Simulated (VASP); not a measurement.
# LaS (Fm-3m) in VASP: single point with PBEsol

Aim: the single point of LaS with PBEsol.

Everything below comes from runs of VASP 6.6.1. Logs are shortened: lines on timing, memory, paths and dates and some standing lists are left out, and cuts for length are marked.

### Step 1. The cell of the first run

It takes space group Fm-3m (No. 225, cubic). Conventional cell: a = 5.805 Å, b = 5.805 Å, c = 5.805 Å, α = 90.00°, β = 90.00°, γ = 90.00°. La (site symmetry m-3m) has 6 S at 2.90 Å within 3.8 Å. S (site symmetry m-3m) has 6 La at 2.90 Å within 3.8 Å.

### Step 2. Single point, PBEsol

INCAR

```
SYSTEM = LaS
PREC     = Accurate       ! precision mode
ENCUT    = 500            ! plane-wave cutoff, eV
EDIFF    = 1E-6           ! SCF threshold, eV
ISMEAR   = 0              ! smearing method
SIGMA    = 0.1            ! smearing width, eV
LREAL    = .False.        ! projectors in reciprocal space
LASPH    = .True.         ! aspherical terms in the spheres
NELM     = 200            ! most SCF steps
ALGO     = Normal         ! electronic algorithm
ISIF     = 2              ! what is computed and relaxed
LWAVE    = .False.        ! write WAVECAR
LCHARG   = .False.        ! write CHGCAR
GGA      = PS             ! functional
NBANDS   = 16             ! bands
GGA_COMPAT= .False.      
LMAXMIX  = 6              ! l up to which the mixer works
```

KPOINTS

```
regular mesh
0
Gamma
  12 12 12
  0 0 0
```

POSCAR

```
LaS
1.0
    0.0000000000      2.9026016394      2.9026016394
    2.9026016394      0.0000000000      2.9026016394
    2.9026016394      2.9026016394      0.0000000000
La S
1 1
Direct
    0.0000000000      0.0000000000      0.0000000000
    0.5000000000      0.5000000000      0.5000000000
```

Potentials or basis: VASP PAW PBE potentials, release 64 (La, S).

Started as:

```bash
> cat potpaw_PBE.64/La/POTCAR potpaw_PBE.64/S/POTCAR > POTCAR
> mpirun -np 1 vasp_std > vasp.out
```

OUTCAR:

```text
SYSTEM = LaS
   PREC = Accurate
   ENCUT = 500
   EDIFF = 1E-6
   ISMEAR = 0
   LREAL = .False.
   LASPH = .True.
   NELM = 200
   ISIF = 2
   GGA = PS

 ion  position               nearest neighbor table
   1  0.000  0.000  0.000-   2 2.90   2 2.90   2 2.90   2 2.90   2 2.90   2 2.90
   2  0.500  0.500  0.500-   1 2.90   1 2.90   1 2.90   1 2.90   1 2.90   1 2.90

  LATTYP: Found a face centered cubic cell.
 ALAT       =     5.8052032788

  Lattice vectors:

 A1 = (   0.0000000000,   2.9026016394,   2.9026016394)
 A2 = (   2.9026016394,   0.0000000000,   2.9026016394)
 A3 = (   2.9026016394,   2.9026016394,   0.0000000000)

Analysis of symmetry for initial positions (statically):
=====================================================================
 Subroutine PRICEL returns:
 Original cell was already a primitive cell.

 Routine SETGRP: Setting up the symmetry group for a
 face centered cubic supercell.

 Subroutine GETGRP returns: Found 48 space group operations
 (whereof 48 operations were pure point group operations)
 out of a pool of 48 trial point group operations.

The static configuration has the point symmetry O_h .

Analysis of symmetry for dynamics (positions and initial velocities):
=====================================================================
 Subroutine PRICEL returns:
 Original cell was already a primitive cell.

 Routine SETGRP: Setting up the symmetry group for a
 face centered cubic supercell.

 Subroutine GETGRP returns: Found 48 space group operations
 (whereof 48 operations were pure point group operations)
 out of a pool of 48 trial point group operations.

The dynamic configuration has the point symmetry O_h .

 Subroutine INISYM returns: Found 48 space group operations
 (whereof 48 operations are pure point group operations),
 and found     1 'primitive' translations

----------------------------------------------------------------------------------------

                                     Primitive cell

  volume of cell :      48.9094

  direct lattice vectors                    reciprocal lattice vectors
     0.000000000  2.902601639  2.902601639    -0.172259256  0.172259256  0.172259256
     2.902601639  0.000000000  2.902601639     0.172259256 -0.172259256  0.172259256
     2.902601639  2.902601639  0.000000000     0.172259256  0.172259256 -0.172259256

  length of vectors
     4.104898605  4.104898605  4.104898605     0.298361784  0.298361784  0.298361784

  position of ions in fractional coordinates (direct lattice)
     0.000000000  0.000000000  0.000000000
     0.500000000  0.500000000  0.500000000

  ion indices of the primitive-cell ions
   primitive index   ion index
                 1           1
                 2           2

----------------------------------------------------------------------------------------

 KPOINTS: regular mesh

Automatic generation of k-mesh.
 Grid dimensions read from file:
 generate k-points for:   12   12   12

 Generating k-lattice:

  Cartesian coordinates                     Fractional coordinates (reciprocal lattice)
    -0.014354938  0.014354938  0.014354938     0.083333333  0.000000000  0.000000000
     0.014354938 -0.014354938  0.014354938     0.000000000  0.083333333  0.000000000
     0.014354938  0.014354938 -0.014354938     0.000000000  0.000000000  0.083333333

  Length of vectors
     0.024863482  0.024863482  0.024863482

  Shift w.r.t. Gamma in fractional coordinates (k-lattice)
     0.000000000  0.000000000  0.000000000

 Subroutine IBZKPT returns following result:
 ===========================================

 Found     72 irreducible k-points:

 Following reciprocal coordinates:
            Coordinates               Weight
  0.000000  0.000000  0.000000      1.000000
  0.083333  0.000000  0.000000      8.000000
  0.166667  0.000000  0.000000      8.000000
  0.250000  0.000000  0.000000      8.000000
  0.333333  0.000000  0.000000      8.000000
  0.416667  0.000000  0.000000      8.000000
[... 16 lines left out ...]
  0.500000  0.166667  0.000000     24.000000
 -0.416667  0.166667  0.000000     24.000000
 [... further k-points ...]
   k-points           NKPTS =     72   k-points in BZ     NKDIM =     72   number of bands    NBANDS=     16
   number of dos      NEDOS =    301   number of ions     NIONS =      2
   total plane-waves  NPLWV =  27000
   dimension x,y,z NGX =    30 NGY =   30 NGZ =   30
   dimension x,y,z NGXF=    60 NGYF=   60 NGZF=   60
   ions per type =               1   1
   NGX,Y,Z   is equivalent  to a cutoff of  12.15, 12.15, 12.15 a.u.
   NGXF,Y,Z  is equivalent  to a cutoff of  24.30, 24.30, 24.30 a.u.
 SYSTEM =  LaS
   PREC   = accura    normal or accurate (medium, high low for compatibility)
   ISTART =      0    job   : 0-new  1-cont  2-samecut
   ICHARG =      2    charge: 1-file 2-atom 10-const
   ISPIN  =      1    spin polarized calculation?
   LNONCOLLINEAR =      F non collinear calculations
   LSORBIT =      F    spin-orbit coupling
   LASPH  =      T    aspherical Exc in radial PAW
   ENCUT  =  500.0 eV  36.75 Ry    6.06 a.u.   7.48  7.48  7.48*2*pi/ulx,y,z
   NELM   =    200;   NELMIN=  2; NELMDL= -5     # of ELM steps
   EDIFF  = 0.1E-05   stopping-criterion for ELM
   LREAL  =      F    real-space projection
   EDIFFG = 0.1E-04   stopping-criterion for IOM
   NSW    =      0    number of steps for IOM
   IBRION =     -1    ionic relax: 0-MD 1-quasi-New 2-CG
   NFREE  =      0    steps in history (QN), initial steepest desc. (CG)
   ISIF   =      2    stress and relaxation
   ISYM   =      2    0-nonsym 1-usesym 2-fastsym
   POTIM  = 0.5000    time-step for ionic-motion
   TEBEG  =    0.0;   TEEND  =   0.0 temperature during run
   PSTRESS=    0.0 pullay stress
   NELECT =      17.0000    total number of electrons
   NUPDOWN=      -1.0000    fix difference up-down
   EMIN   =  10.00;   EMAX   =-10.00  energy-range for DOS
   EFERMI =   0.00;   METHOD = LEGACY
   ISMEAR =     0;   SIGMA  =   0.10  broadening in eV -4-tet -1-fermi 0-gaus
   EFERMI_NEDOS =   21; number of points for ismear=-14 and -15
   IALGO  =     38    algorithm
   IMIX   =      4    mixing-type and parameters
     AMIX     =   0.40;   BMIX     =  1.00
     AMIX_MAG =   1.60;   BMIX_MAG =  1.00
  volume/ion in A,a.u.               =      24.45       165.03
  Fermi-wavevector in a.u.,A,eV,Ry     =   1.151049  2.175167 18.026538  1.324913
  Thomas-Fermi vector in A             =   2.287709
   LORBIT       =      0    0 simple, 1 ext, 2 COOP (PROOUT), +10 PAW based schemes
   GGA     = PS    functional components
   LHFCALC =     F    Hartree Fock is set to
   AEXX    =    0.0000 exact exchange contribution
   IVDW    =     0    specifies the selected vdW correction
   LEPSILON=     F    determine dielectric tensor
   LRPA    =     F    only Hartree local field effects (RPA)
 non-spin polarized calculation
 Gauss-broadening in eV      SIGMA  =   0.10
  energy-cutoff  :      500.00
  volume of cell :       48.91
 maximum number of plane-waves:      1258
 NGX is ok and might be reduce to    30
   NGX = 15   NGY = 15   NGZ = 15

 number of electron      16.9999999 magnetization

 Free energy of the ion-electron system (eV)
  ---------------------------------------------------
  ext. energy  EPLUGINS =         0.00000000
  ---------------------------------------------------
  free energy    TOTEN  =       -14.20474384 eV

  energy without entropy =      -14.20022914  energy(sigma->0) =      -14.20248649

 E-fermi :   9.0123     XC(G=0): -10.3535

 val. band max:        8.9700697835   @ k =  -0.1667   0.2500   0.0833
 cond. band min:       9.0150815894   @ k =  -0.3333   0.4167   0.1667
 fundamental gap:      0.0450118060
 Fermi energy:         9.0123456409

 k-point     1 :       0.0000    0.0000    0.0000
  band No.  band energies     occupation
      1     -23.9134      2.00000
      2      -7.4174      2.00000
      3      -7.4174      2.00000
      4      -7.4174      2.00000
      5      -4.8773      2.00000
      6       5.7930      2.00000
[... 8 lines left out ...]
     15      10.6594      0.00000
     16      11.2898      0.00000

 k-point     2 :       0.0833    0.0000    0.0000
  band No.  band energies     occupation
      1     -23.9076      2.00000
      2      -7.5545      2.00000
      3      -7.4217      2.00000
      4      -7.4217      2.00000
      5      -4.7232      2.00000
      6       5.5380      2.00000
[... 8 lines left out ...]
     15      10.9526      0.00000
     16      11.2925      0.00000

 k-point     3 :       0.1667    0.0000    0.0000
  band No.  band energies     occupation
      1     -23.8916      2.00000
      2      -7.8711      2.00000
      3      -7.4334      2.00000
      4      -7.4333      2.00000
      5      -4.3584      2.00000
      6       4.9480      2.00000
[... 8 lines left out ...]
     15      11.2942      0.00000
     16      11.3752      0.00000

 k-point     4 :       0.2500    0.0000    0.0000
  band No.  band energies     occupation
      1     -23.8696      2.00000
      2      -8.2224      2.00000
      3      -7.4491      2.00000
      4      -7.4491      2.00000
      5      -3.9361      2.00000
      6       4.2867      2.00000
[... 8 lines left out ...]
     15      11.2985      0.00000
     16      11.5056      0.00000
[... 324 lines left out ...]
 k-point    22 :       0.4167    0.1667    0.0000
  band No.  band energies     occupation
      1     -23.8299      2.00000
      2      -8.4834      2.00000
      3      -7.5817      2.00000
      4      -7.5555      2.00000
      5      -3.7286      2.00000
      6       3.8524      2.00000
[... 8 lines left out ...]
     15      11.2711      0.00000
     16      11.5787      0.00000

 k-point    23 :       0.5000    0.1667    0.0000
  band No.  band energies     occupation
      1     -23.8185      2.00000
      2      -8.6026      2.00000
      3      -7.6277      2.00000
      4      -7.5433      2.00000
      5      -3.5835      2.00000
      6       3.7241      2.00000
[... 8 lines left out ...]
     15      11.2594      0.00000
     16      11.6594      0.00000

 k-point    24 :      -0.4167    0.1667    0.0000
  band No.  band energies     occupation
      1     -23.8170      2.00000
      2      -8.6246      2.00000
      3      -7.6638      2.00000
      4      -7.5165      2.00000
      5      -3.5174      2.00000
      6       3.5969      2.00000
[... 8 lines left out ...]
     15      11.2532      0.00000
     16      11.8171      0.00000

 [... further k-points ...]
[... 5 lines left out ...]
  --------------------------------------------------------------------------------------
  -------------------------------------------------------------------------------------
  Total       -0.0341861     -0.0341861     -0.0341861      0.0000000      0.0000000      0.0000000
  in kB       -1.1198721     -1.1198721     -1.1198721      0.0000000      0.0000000      0.0000000
  external PRESSURE =      -1.1198721 kB  Pullay stress =       0.0000000 kB

 VOLUME and BASIS-vectors are now :
 -----------------------------------------------------------------------------
  energy-cutoff  :      500.00
  volume of cell :       48.91
      direct lattice vectors                 reciprocal lattice vectors
     0.000000000  2.902601639  2.902601639    -0.172259256  0.172259256  0.172259256
     2.902601639  0.000000000  2.902601639     0.172259256 -0.172259256  0.172259256
     2.902601639  2.902601639  0.000000000     0.172259256  0.172259256 -0.172259256

 POSITION                                       TOTAL-FORCE (eV/Angst)
 -----------------------------------------------------------------------------------
      0.00000      0.00000      0.00000         0.000000     -0.000000     -0.000000
      2.90260      2.90260      2.90260         0.000000      0.000000      0.000000
 -----------------------------------------------------------------------------------
    total drift:                               -0.000000      0.000000      0.000000

  FREE ENERGIE OF THE ION-ELECTRON SYSTEM (eV)
  ---------------------------------------------------
  free  energy   TOTEN  =       -14.2047438385 eV

  energy  without entropy=      -14.2002291377  energy(sigma->0) =      -14.20248649
```

It took 55 s on 1 thread of Intel Xeon (Emerald Rapids), shared host; peak memory 0.22 GiB.

What came out:

```
Free energy            : -14.2047 eV
Pressure               : -0.1 GPa
Band gap on the k mesh : zero (an odd number of electrons rules out a gap without spin polarisation)
```

Caveat: the PAW data sets were made with another functional, which shifts forces and pressure a little; spin-orbit coupling is left out, which moves the levels of the heavy elements; an odd number of electrons without spin polarisation forces a metal; a magnetic or distorted state may lie lower.

The gap in the log of VASP goes by the Fermi energy; the results here count the filled bands.